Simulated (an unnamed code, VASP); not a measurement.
## AlCo: VASP beside the unnamed code

Wanted: the spread between two codes on one cell, functional and k mesh. The cell is taken from a series of runs on this material, whose earlier steps may have relaxed, scaled, displaced or heated it; both programs get it as it stands.

Method: plane waves, with VASP 6.6.1 beside it; LDA, in the unnamed code.

## (1) Set-up

It takes space group P4/mmm (No. 123, tetragonal). The conventional cell has a = 2.758 Å, b = 2.758 Å, c = 2.905 Å, α = 90.00°, β = 90.00°, γ = 90.00°. Nearest to Al lie 8 Co at 2.43 Å. Co has 8 Al at 2.43 Å nearest. Farther neighbours are not listed.

As a file:

```cif
data_structure
_symmetry_space_group_name_H-M 'P4/mmm'
_symmetry_Int_Tables_number 123
_cell_length_a 2.7576
_cell_length_b 2.7576
_cell_length_c 2.9051
_cell_angle_alpha 90.000
_cell_angle_beta 90.000
_cell_angle_gamma 90.000
_cell_volume 22.09
loop_
_atom_site_label
_atom_site_type_symbol
_atom_site_symmetry_multiplicity
_atom_site_Wyckoff_symbol
_atom_site_fract_x
_atom_site_fract_y
_atom_site_fract_z
_atom_site_occupancy
Al1 Al 1 a 0.00000 0.00000 0.00000 1
Co1 Co 1 d 0.50000 0.50000 0.50000 1
```

## (2) the unnamed code: zone-centre phonons, LDA

The unnamed code runs on its PAW soft_1 files.

Second derivatives magnify differences that forces hide, and they need a tight electronic threshold.

input.yaml reads:

```yaml
crystal:
  lattice:
    - [2.7575858637, 0.0, 0.0]
    - [0.0, 2.7575858637, 0.0]
    - [0.0, 0.0, 2.9050675797]
  atoms:
    - { symbol: Al, position: [0.0, 0.0, 0.0] }
    - { symbol: Co, position: [0.5, 0.5, 0.5] }
kpoints:
  mp_grid: { grid: [16, 16, 16] }
hamiltonian:
  xc: lda
  pseudopotentials: { kind: paw, paw: { folder: soft_1 }, xc_functional: pbe }
scf:
  occupations: { method: methfessel_paxton, width: 0.2 }
output:
  eigenvalues: true
phonons:
  method: dfpt
```

Started as:

```sh
dft run input.yaml --threads 4 --pin off --max-ram 10240MiB --backend cpu --events-out ev --progress --plain --runs-dir out
```

Numbers of over 12 decimals in the logs are rounded to 6 here.

Output:

```text
zone centre: on kpoints.mp_grid the ground state, and the responses unless they are solved on pairs of k-points, stand on 729 of the mesh's 4096 k-points, reduced under 8 symmetry operations, with k and −k counted as one. Each operation leaves every solved displacement unchanged or reverses it
Engine: dft, aarch64-unknown-linux-gnu
Pseudopotentials: kind: paw
Pseudopotential: Al, paw, valence charge 3, recommended cutoff 420 eV (normal), soft_1/Al.paw
Pseudopotential: Co, paw, valence charge 17, recommended cutoff 420 eV (normal), soft_1/Co.paw
Functional definition: SPW92
  exchange = slater_x
  correlation = pw_c
Crystal: 2 atoms, lattice volume = 22.091 Å³
Basis set: ecut = 420 eV, 453 PW (Γ), exchange–correlation on 40×40×40 points (8 copies of the dense FFT grid, shifted against one another)
Bands: 14, of which v1, the nominal top of the filled ones, is band 10 counted from 1 (9 counted from 0)
Symmetry: 16 space group operations
k-points: 729 of 4096 (irreducible under 8 space group operations)
Non-local potential: Al, projectors of the file, l = 0: 2, l = 1: 2, l = 2: 1
Non-local potential: Co, projectors of the file, l = 0: 3, l = 1: 2, l = 2: 3, l = 3: 1
PAW form: soft (Blöchl's): semilocal exchange-correlation on the pseudo side does not see the compensation charge
PAW frozen core: Al, regenerated for the run's functional, and the local potential with it (the file was generated under x = pbe(κ = 0.804, μ = 0.219515), c = pbe(β = 0.066725))
PAW frozen core: Co, regenerated for the run's functional, and the local potential with it (the file was generated under x = pbe(κ = 0.804, μ = 0.219515), c = pbe(β = 0.066725))
PAW one-centre angular grid: Al, 110 points (default); XC on 64 Gauss nodes
PAW one-centre angular grid: Co, 590 points (default); XC on 64 Gauss nodes
Initial density: superposition of atomic densities (chi_scale 0.1, normalization cell, long waves kept (reshape's long-wave potential 0.00 eV rms))
Initial wavefunctions: pseudopotential atomic-orbital guess
Functional: x = slater, c = lda
SCF iter   1: F=—  HF=-5577.239271 eV  |F-HF|=—  |Δ(HF+E_count)|=         —  Δρ=7.27e-2  dr2=1.05e0  ethr=3.10e-3  ⟨swp⟩=4.1  Hψ=46524  notcnv=0
preconditioner: auto → none  [metal: Δε(μ)=0.010 eV  Ē_g=8.829 eV  σ=0.200 eV  W_gap=0.04  n_scr=6 (ndim 8)  ℏωp=27.4 eV  f_vac=0.000  D(μ)=0.83/eV (n_scr^D=6)  sad-step TF]
SCF iter   2: F=—  HF=-5577.201796 eV  |F-HF|=—  |Δ(HF+E_count)|=   3.75e-2  S|Δr|=    0.00e0  Δρ=8.03e-2  dr2=1.27e0  ethr=3.10e-3  ⟨swp⟩=1.0  Hψ=16038  notcnv=0
SCF iter   3: F=—  HF=-5576.990037 eV  |F-HF|=—  |Δ(HF+E_count)|=   2.12e-1  S|Δr|=    0.00e0  Δρ=1.51e-2  dr2=4.33e-2  ethr=3.10e-3  ⟨swp⟩=2.4  Hψ=15317  notcnv=0
SCF iter   4: F=—  HF=-5576.981472 eV  |F-HF|=—  |Δ(HF+E_count)|=   8.57e-3  S|Δr|=    0.00e0  Δρ=1.97e-3  dr2=6.67e-4  ethr=2.16e-4  ⟨swp⟩=1.1  Hψ=15664  notcnv=0  defer=17
SCF iter   5: F=—  HF=-5576.981306 eV  |F-HF|=—  |Δ(HF+E_count)|=   1.66e-4  S|Δr|=    0.00e0  Δρ=1.62e-4  dr2=3.11e-6  ethr=3.33e-6  ⟨swp⟩=2.1  Hψ=13037  notcnv=0  defer=17
SCF iter   6: F=—  HF=-5576.981298 eV  |F-HF|=—  |Δ(HF+E_count)|=   7.76e-6  S|Δr|=    0.00e0  Δρ=2.57e-5  dr2=6.70e-8  ethr=1.56e-8  ⟨swp⟩=2.1  Hψ=15627  notcnv=0  defer=17
SCF iter   7: F=—  HF=-5576.981297 eV  |F-HF|=—  |Δ(HF+E_count)|=   1.05e-6  S|Δr|=    0.00e0  Δρ=4.28e-6  dr2=1.82e-9  ethr=3.35e-10  ⟨swp⟩=2.1  Hψ=17411  notcnv=0  defer=17
SCF iter   8: F=—  HF=-5576.981297 eV  |F-HF|=—  |Δ(HF+E_count)|=  7.65e-10  S|Δr|=    0.00e0  Δρ=8.55e-7  dr2=9.31e-11  ethr=9.08e-12  ⟨swp⟩=2.5  Hψ=16916  notcnv=0  defer=17
SCF iter   9: F=-5576.981297 eV  HF=-5576.981297 eV  |F-HF|=2.73e-12  |Δ(HF+E_count)|=  2.46e-11  S|Δr|=    0.00e0  Δρ=4.38e-8  dr2=1.78e-13  ethr=1.00e-12  ⟨swp⟩=5.2  Hψ=42815  notcnv=0
SCF 1 converged in 9 iterations: F = -5576.981297 eV  dr2 = 1.78e-13
  greatest PAW one-centre occupation: 1.002 electrons in one spin orbital (limit 2), on the Co atom at site 1 (counted from 0), in its partial waves of l = 1
DFPT response loops at Γ: preconditioner auto → Kerker (q_TF=auto, 2.683 Å⁻¹) (partly filled bands, converged f_vac=0.000); β = 1.00, the filter's whole step (`scf.mixing.beta` (0.50) is not read by the response loops under this deck's `scf.mixing.preconditioner`; to damp them name `kerker` or `kerker_dos`, under which they read `scf.mixing.beta`, and type it under 1.00, their step now; both keys bind the ground state too); Broyden in place of MSR1
SCF converged after 9 iterations
Stability not checked: this state was not tested for a lower state beside it, because cold or Methfessel-Paxton smearing, or corrected tetrahedra, fill the levels in a way that the test cannot read (fill_not_monotonic; see scf.lower_state_search)
Free energy (F): -5576.981297 eV
Harris-Foulkes:  -5576.981297 eV  (|F-HF|=2.73e-12)
Internal energy: -5576.980042 eV  (E = F + TS)
E sigma→0 (E₀):  -5576.980983 eV
Entropy (-TS):   -0.001255 eV (-0.627 meV/atom)
Fermi energy:    14.869944 eV
--- Per-component energies (eV) ---
  E_band       = -272.443347
  E_kinetic    = 324.269032
  E_local      = -3443.052442  (includes V_loc(G=0)·N_el)
  E_nonlocal   = 453.640925
  E_hartree    = 1556.888396
  E_xc         = -132.224522
  E_vxc        = -151.987928  (∫ρ·V_xc dr)
  E_paw        = -1958.878621  (= ΣΔE_a)
  E_vpaw       = -569.089693  (= ΣTr[D̂ρ^β])
  E_aug_tail   = -0.000027  (compensation charges beyond the density's cutoff)
  E_ewald      = -2378.096749
  E_core_change = 0.473968  (= ΣΔE_core)
  E_smearing   = -0.001255  (= −TS)
  E_closure    = -0.000000  (closes the sum)
  Σ components = -5576.981297   (vs F -5576.981297, Δ=0.00e0)
--- Band table (eV; the first three rows and the last of 729) ---
  k-point 0: bands = [... 6 lower, 11.7828, 14.0454, 14.0454, 14.2429, 19.8576, 21.7724, 21.7724, 23.6549]
  k-point 1: bands = [... 6 lower, 11.8012, 14.0113, 14.0113, 14.2464, 19.2769, 21.8699, 21.8699, 24.0639]
  k-point 2: bands = [... 6 lower, 11.8543, 13.9168, 13.9168, 14.2562, 18.1295, 22.1546, 22.1546, 24.0048]
  k-point 728: bands = [... 6 lower, 10.8263, 14.6286, 14.8225, 17.2262, 17.4205, 17.4205, 19.4109, 20.4158]
--- Phonons (Γ-DFPT): 4 representative perturbations + reference, on 729 of 4096 k-points (Σ response iterations 12) ---
  k mesh reduced under 8 symmetry operations, with k and −k counted as one. Each operation leaves every solved displacement unchanged or reverses it
  ASR residual: 2.407e-5 → 0.000e0 eV/Å²; symmetrization residual: 1.679e-6 eV/Å²
  ASR residual per site (eV/Å²): 1.05e-5 2.41e-5
  Γ frequencies (cm⁻¹): 0.00 0.00 0.00 334.45 334.45 338.79
  non-analytic LO–TO correction: not included (Born effective charges unavailable; polar crystals: no LO–TO splitting at Γ)
```

Elapsed: 18 s, on 4 threads of Arm Neoverse V2, shared host; peak memory 0.93 GiB.

[end of part 1 of 2]

[Lines on the potential files, build, host, timing and source positions are cut from VASP's logs without a mark.]

[Logs are printed without paths, hosts, clocks, repeated set-up lines and the standing remarks that a program may print on its own settings, such as how far it seeks lower states.]

[Hosts, paths, dates, database ids (printed as entryN), source tags and the programs' standing remarks are cut or masked in the printed files.]

[VASP runs that did not converge can be left out without a line of their own.]
